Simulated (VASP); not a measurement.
# Si14GeC16 (a cell with a defect) in VASP: further runs

Si14GeC16 (a cell with a defect) is run at these levels: LDA, r2SCAN; tasks: single point.

Program: VASP 6.6.1. These are calculated values, not measurements. Logs are shortened: lines on timing, memory, paths and dates and some standing lists are left out, and cuts for length are marked.

### 1 The cell of the first run

The cell holds a defect, 31 atoms: a = 6.188 Å, b = 6.188 Å, c = 10.129 Å, α = 90.00°, β = 90.00°, γ = 120.00°.

### 2 Single point, LDA

INCAR

```
SYSTEM = Si14GeC16
  PREC = Accurate
  ENCUT = 520
  EDIFF = 1E-6
  ISMEAR = -1
  SIGMA = 0.01
  LREAL = Auto
  LASPH = .TRUE.
  NELM = 120
  ALGO = Normal
  ISIF = 2
  LWAVE = .FALSE.
  LCHARG = .TRUE.
  LELF = .TRUE.
  LVHAR = .TRUE.
  NBANDS = 88
  NELECT = 136.0
  GGA_COMPAT = .FALSE.
```

KPOINTS

```
Automatic mesh
0
Gamma
  1 1 1
  0.25 0.25 0.25
```

POSCAR

```
Si14GeC16
1.0
    6.1879230300      0.0000000600      0.0000000000
   -3.0939615600      5.3588985100      0.0000000000
    0.0000000000      0.0000000000     10.1287833600
Si Ge C
14 1 16
Direct
    0.3336137100      0.1709440500      0.9280022500
   -0.0060787500     -0.0053848800      0.1916643900
    0.3386364300      0.6715189900      0.9374158300
    0.1578146100      0.7996618300      0.4380348900
    0.0032661200      0.5303302100      0.6929588400
   -0.0051596800      0.4903558400      0.1893317000
    0.8418040700      0.1716505500      0.9292354200
    0.6586187200      0.3208218100      0.4433063000
    0.5093619600      0.0169422300      0.6883559600
    0.4951339900     -0.0043012200      0.1858210100
    0.8408030200      0.6782135900      0.9369484200
    0.6350437700      0.7984955600      0.4386143400
    0.5318009700      0.5259839200      0.6928142200
    0.4896687000      0.4900456600      0.1874474400
    0.1159002400      0.2316565300      0.5778713900
    0.3526497900      0.1911633500      0.7450751000
    0.1565778200      0.3234902000      0.2412379200
   -0.0392204500     -0.0746861100      0.4906593600
    0.0034105300      0.0055903300      0.0020937300
    0.3451607000      0.6813097500      0.7511954700
    0.1602763800      0.8240831600      0.2487231300
   -0.0108907100      0.4757185800      0.5101532300
    0.0018162600      0.5034844700      0.0004205700
    0.8461714900      0.1927463900      0.7451201800
    0.6601028300      0.3283960800      0.2525768100
    0.4908429500     -0.0155148700      0.5013054100
    0.5044952200      0.0070469400     -0.0020097400
    0.8491357900      0.6901144500      0.7558915100
    0.6530481300      0.8226949000      0.2483062300
    0.4919080600      0.4811429500      0.5095075500
    0.5039918400      0.5023868900     -0.0002805200
```

Potentials or basis: VASP PAW LDA potentials, release 64 (Si, Ge_d, C).

Started as:

```console
> cat potpaw_LDA.64/Si/POTCAR potpaw_LDA.64/Ge_d/POTCAR potpaw_LDA.64/C/POTCAR > POTCAR
> mpirun -np 1 vasp_std > vasp.out
```

OUTCAR:

```text
SYSTEM = Si14GeC16
   PREC = Accurate
   ENCUT = 520
   EDIFF = 1E-6
   ISMEAR = -1
   LREAL = Auto
   LASPH = .TRUE.
   NELM = 120
   ISIF = 2
   NELECT = 136.0

 ion  position               nearest neighbor table
   1  0.334  0.171  0.928-  16 1.86  31 1.92  19 1.92  27 1.93   9 3.00   7 3.05  11 3.05  13 3.05
                             3 3.08   3 3.11  14 3.14  11 3.14   7 3.14
   2  0.994  0.995  0.192-  17 1.83  21 1.90  29 1.91  19 1.92   6 3.06  14 3.07  11 3.09  10 3.09
                            10 3.10  14 3.12   6 3.12
   3  0.339  0.672  0.937-  20 1.89  27 1.90  31 1.90  23 1.91  10 3.06   5 3.06  13 3.07   1 3.08
                             7 3.08  11 3.09  14 3.10  11 3.10   7 3.11   1 3.11   9 3.13   6 3.15
   4  0.158  0.800  0.438-  18 1.82  22 1.88  26 1.90  21 1.92  12 2.96   5 2.96   6 3.02   8 3.03
                            10 3.13
   5  0.003  0.530  0.693-  28 1.80  22 1.88  24 1.89  20 1.93  15 2.56  13 2.90   4 2.96  11 2.98
                             3 3.06   7 3.07   9 3.07   9 3.12   8 3.14
   6  0.995  0.490  0.189-  17 1.84  21 1.89  25 1.91  23 1.91   4 3.02  14 3.06   2 3.06  10 3.08
                            10 3.11   2 3.12  14 3.13   7 3.14   8 3.14  11 3.15   3 3.15
   7  0.842  0.172  0.929-  24 1.87  19 1.90  23 1.92  27 1.94   9 3.02   1 3.05  11 3.05   5 3.07
                             3 3.08   3 3.11  11 3.14   6 3.14   1 3.14
   8  0.659  0.321  0.443-  30 1.88  26 1.90  22 1.90  25 1.93   9 2.97   4 3.03  12 3.03  13 3.10
                            10 3.14   5 3.14   6 3.14
   9  0.509  0.017  0.688-  16 1.86  24 1.89  26 1.90  20 1.91   8 2.97   1 3.00   7 3.02   5 3.07
                            13 3.08  13 3.11   5 3.12   3 3.13  12 3.14
  10  0.495  0.996  0.186-  29 1.88  27 1.90  21 1.90  25 1.91   3 3.06  14 3.08   6 3.08   2 3.09
                             2 3.10   6 3.11  14 3.11   4 3.13   8 3.14  12 3.14
  11  0.841  0.678  0.937-  28 1.84  19 1.87  23 1.91  31 1.91  13 2.98   5 2.98   1 3.05   7 3.05
                             3 3.09   2 3.09   3 3.10   7 3.14   1 3.14   6 3.15
  12  0.635  0.798  0.439-  18 1.84  30 1.85  26 1.88  29 1.93   4 2.96  13 2.97   8 3.03  14 3.03
                            10 3.14   9 3.14
  13  0.532  0.526  0.693-  28 1.82  16 1.87  30 1.88  20 1.93  15 2.57   5 2.90  12 2.97  11 2.98
                             1 3.05   3 3.07   9 3.08   8 3.10   9 3.11
  14  0.490  0.490  0.187-  17 1.87  29 1.89  25 1.90  31 1.90  12 3.03   6 3.06   2 3.07  10 3.08
                             3 3.10  10 3.11   2 3.12   6 3.13   1 3.14
  15  0.116  0.232  0.578-  18 1.86  22 2.13  30 2.16  24 2.30  16 2.33   5 2.56  13 2.57
  16  0.353  0.191  0.745-   1 1.86   9 1.86  13 1.87  15 2.33
  17  0.157  0.323  0.241-   2 1.83   6 1.84  14 1.87
  18  0.961  0.925  0.491-   4 1.82  12 1.84  15 1.86
  19  0.003  0.006  0.002-  11 1.87   7 1.90   2 1.92   1 1.92
  20  0.345  0.681  0.751-   3 1.89   9 1.91  13 1.93   5 1.93
  21  0.160  0.824  0.249-   6 1.89   2 1.90  10 1.90   4 1.92
  22  0.989  0.476  0.510-   5 1.88   4 1.88   8 1.90  15 2.13
  23  0.002  0.503  0.000-  11 1.91   3 1.91   6 1.91   7 1.92
  24  0.846  0.193  0.745-   7 1.87   5 1.89   9 1.89  15 2.30
  25  0.660  0.328  0.253-  14 1.90   6 1.91  10 1.91   8 1.93
[... 199 lines left out ...]
   IALGO  =     38    algorithm
   IMIX   =      4    mixing-type and parameters
     AMIX     =   0.40;   BMIX     =  1.00
     AMIX_MAG =   1.60;   BMIX_MAG =  1.00
  volume/ion in A,a.u.               =      10.83        73.12
  Fermi-wavevector in a.u.,A,eV,Ry     =   1.211142  2.288727 19.957924  1.466866
  Thomas-Fermi vector in A             =   2.346667
   LORBIT       =      0    0 simple, 1 ext, 2 COOP (PROOUT), +10 PAW based schemes
   GGA     = CA    functional components
   LHFCALC =     F    Hartree Fock is set to
   AEXX    =    0.0000 exact exchange contribution
   IVDW    =     0    specifies the selected vdW correction
   LEPSILON=     F    determine dielectric tensor
   LRPA    =     F    only Hartree local field effects (RPA)
 non-spin polarized calculation
  energy-cutoff  :      520.00
  volume of cell :      335.88
 maximum number of plane-waves:      9024
 NGX is ok and might be reduce to    48
   NGX = 23   NGY = 23   NGZ = 37

 number of electron     136.0000003 magnetization

 Free energy of the ion-electron system (eV)
  ---------------------------------------------------
  ext. energy  EPLUGINS =         0.00000000
  ---------------------------------------------------
  free energy    TOTEN  =      -236.79185916 eV

  energy without entropy =     -236.79184498  energy(sigma->0) =     -236.79185207

 E-fermi :   7.8650     XC(G=0): -11.4706

 val. band max:        7.7730224990   @ k =   0.2500   0.2500   0.2500
 cond. band min:       7.9510130138   @ k =  -0.2500  -0.2500   0.2500
 fundamental gap:      0.1779905148
 Fermi energy:         7.8649763514

 k-point     1 :       0.2500    0.2500    0.2500
  band No.  band energies     occupation
      1     -16.7534      2.00000
      2     -16.7095      2.00000
      3     -16.6522      2.00000
      4     -16.6399      2.00000
      5     -16.6218      2.00000
      6      -7.1145      2.00000
[... 487 lines left out ...]
     79      12.6515      0.00000
     80      12.7255      0.00000
 [bands above 80 left out]

------------------------ aborting loop because EDIFF is reached ----------------------------------------

  FORCE on cell =-STRESS in cart. coord.  units (eV):
  Direction    XX          YY          ZZ          XY          YZ          ZX
  --------------------------------------------------------------------------------------
  -------------------------------------------------------------------------------------
  Total        3.9587014      8.2034234      8.4184798     -1.6637542     11.0078778      0.2956231
  in kB       18.8836354     39.1316347     40.1574878     -7.9363724     52.5093283      1.4101690
  external PRESSURE =      32.7242526 kB  Pullay stress =       0.0000000 kB

 VOLUME and BASIS-vectors are now :
 -----------------------------------------------------------------------------
  energy-cutoff  :      520.00
  volume of cell :      335.88
      direct lattice vectors                 reciprocal lattice vectors
     6.187923030  0.000000060  0.000000000     0.161605112  0.093302757  0.000000000
    -3.093961560  5.358898510  0.000000000    -0.000000002  0.186605511  0.000000000
     0.000000000  0.000000000 10.128783360     0.000000000  0.000000000  0.098728541

 POSITION                                       TOTAL-FORCE (eV/Angst)
 -----------------------------------------------------------------------------------
      1.53548      0.91607      9.39953        -0.090564      0.042330      0.277208
      3.07301      5.33004      1.94133        -0.096357      0.225207      0.085296
      0.01780      3.59860      9.49488        -0.163781      0.034695      0.006941
     -1.49758      4.28531      4.43676         0.188713     -0.247930      0.113919
     -1.62061      2.84199      7.01883         0.040671     -0.216538     -0.090042
      4.63885      2.62777      1.91770        -0.020741      0.028792     -0.179404
[... 23 lines left out ...]
      1.55525      2.57840      5.16069        -0.044398     -0.364372      0.367952
      1.56430      2.69224     10.12594         0.007140      0.007258     -0.078647
 -----------------------------------------------------------------------------------
    total drift:                                0.003259     -0.020991      0.006875

  FREE ENERGIE OF THE ION-ELECTRON SYSTEM (eV)
  ---------------------------------------------------
  free  energy   TOTEN  =      -236.7918591597 eV

  energy  without entropy=     -236.7918449754  energy(sigma->0) =     -236.79185207
```

OSZICAR:

```text
N       E                     dE             d eps       ncg     rms          rms(c)
DAV:   1     0.805157920014E+03    0.80516E+03   -0.59160E+04  1344   0.181E+03
DAV:   2    -0.112524989830E+03   -0.91768E+03   -0.84708E+03  1216   0.526E+02
DAV:   3    -0.256855830097E+03   -0.14433E+03   -0.14131E+03  1232   0.133E+02
DAV:   4    -0.265418240317E+03   -0.85624E+01   -0.85157E+01  1336   0.388E+01
DAV:   5    -0.265754252118E+03   -0.33601E+00   -0.33555E+00  1368   0.688E+00    0.341E+01
DAV:   6    -0.238264129171E+03    0.27490E+02   -0.10322E+02  1296   0.266E+01    0.159E+01
DAV:   7    -0.237717276701E+03    0.54685E+00   -0.18503E+01  1368   0.111E+01    0.859E+00
DAV:   8    -0.236998602678E+03    0.71867E+00   -0.80623E+00  1280   0.648E+00    0.466E+00
DAV:   9    -0.236844263544E+03    0.15434E+00   -0.16704E+00  1336   0.327E+00    0.199E+00
DAV:  10    -0.236800108027E+03    0.44156E-01   -0.70146E-01  1384   0.176E+00    0.102E+00
DAV:  11    -0.236792077148E+03    0.80309E-02   -0.10227E-01  1248   0.818E-01    0.434E-01
DAV:  12    -0.236791947925E+03    0.12922E-03   -0.91038E-03  1344   0.336E-01    0.265E-01
DAV:  13    -0.236791893471E+03    0.54454E-04   -0.16945E-03  1280   0.136E-01    0.126E-01
DAV:  14    -0.236791870302E+03    0.23169E-04   -0.72664E-04  1360   0.752E-02    0.366E-02
DAV:  15    -0.236791861562E+03    0.87397E-05   -0.20193E-04  1272   0.411E-02    0.194E-02
DAV:  16    -0.236791863256E+03   -0.16938E-05   -0.11896E-04  1344   0.209E-02    0.165E-02
DAV:  17    -0.236791859296E+03    0.39601E-05   -0.52214E-05  1240   0.123E-02    0.547E-03
DAV:  18    -0.236791859160E+03    0.13608E-06   -0.26146E-06   752   0.498E-03
   1 F= -.23679186E+03 E0= -.23679185E+03  d E =-.141843E-04
```

stdout:

```text
POSCAR found type information on POSCAR SiGeC
 POSCAR found :  3 types and      31 ions
 scaLAPACK will be used
 LDA part: xc-table for (Slater(with rela. corr.)+CA(PZ))
 , standard interpolation
 POSCAR, INCAR and KPOINTS ok, starting setup
 FFT: planning ... GRIDC
 FFT: planning ... GRID_SOFT
 FFT: planning ... GRID
 WAVECAR not read
 entering main loop
 the old and the new charge density differ
 old charge density:   134.00000 new  136.00000
    0.341E+01
```

Wall time 3.6 min (1 thread of Intel Xeon Platinum 8375C at 2.90GHz (Ice Lake), shared host); peak memory 0.4 GiB.

What came out:

```yaml
Free_energy: -236.7919 eV
Largest_force: 0.520 eV/Å
```

Forces in eV/Å, atoms in the order of the input:
```
Si  -0.091  0.042  0.277
Si  -0.096  0.225  0.085
Si  -0.164  0.035  0.007
Si   0.189 -0.248  0.114
Si   0.041 -0.217 -0.090
Si  -0.021  0.029 -0.179
Si  -0.066  0.114  0.062
Si   0.202 -0.062  0.030
Si   0.297 -0.013 -0.084
Si  -0.123  0.089  0.024
Si   0.045 -0.058 -0.008
Si   0.191  0.201 -0.212
Si   0.020  0.179 -0.088
Si  -0.251 -0.102  0.162
Ge  -0.063 -0.001 -0.096
C    0.028  0.187 -0.062
C    0.376 -0.116 -0.137
C   -0.161  0.283  0.125
C    0.073 -0.075 -0.067
C   -0.097  0.078  0.048
C    0.237 -0.094 -0.053
C   -0.235  0.241 -0.006
C    0.003  0.009 -0.043
C   -0.305  0.161 -0.132
C    0.122 -0.099 -0.069
C   -0.130  0.008  0.026
C    0.012 -0.090 -0.022
C   -0.191 -0.261  0.052
C    0.196 -0.088  0.044
C   -0.044 -0.364  0.368
C    0.007  0.007 -0.079
```

Levels at points of the mesh, in eV from the Fermi level:
| k point | band 66 | band 67 | band 68 | band 69 | band 70 | band 71 |
| --- | --- | --- | --- | --- | --- | --- |
| (0.25, 0.25, 0.25) | -1.12 | -0.52 | -0.09 | 0.28 | 2.35 | 2.95 |

Caveat: the k points lie up to 1.17 Å⁻¹ apart; the cell carries a net charge on a neutralising background, which shifts energy and pressure; the cell is charged against a uniform background, so pressure and absolute levels hang on convention.

[end of part 1 of 2]
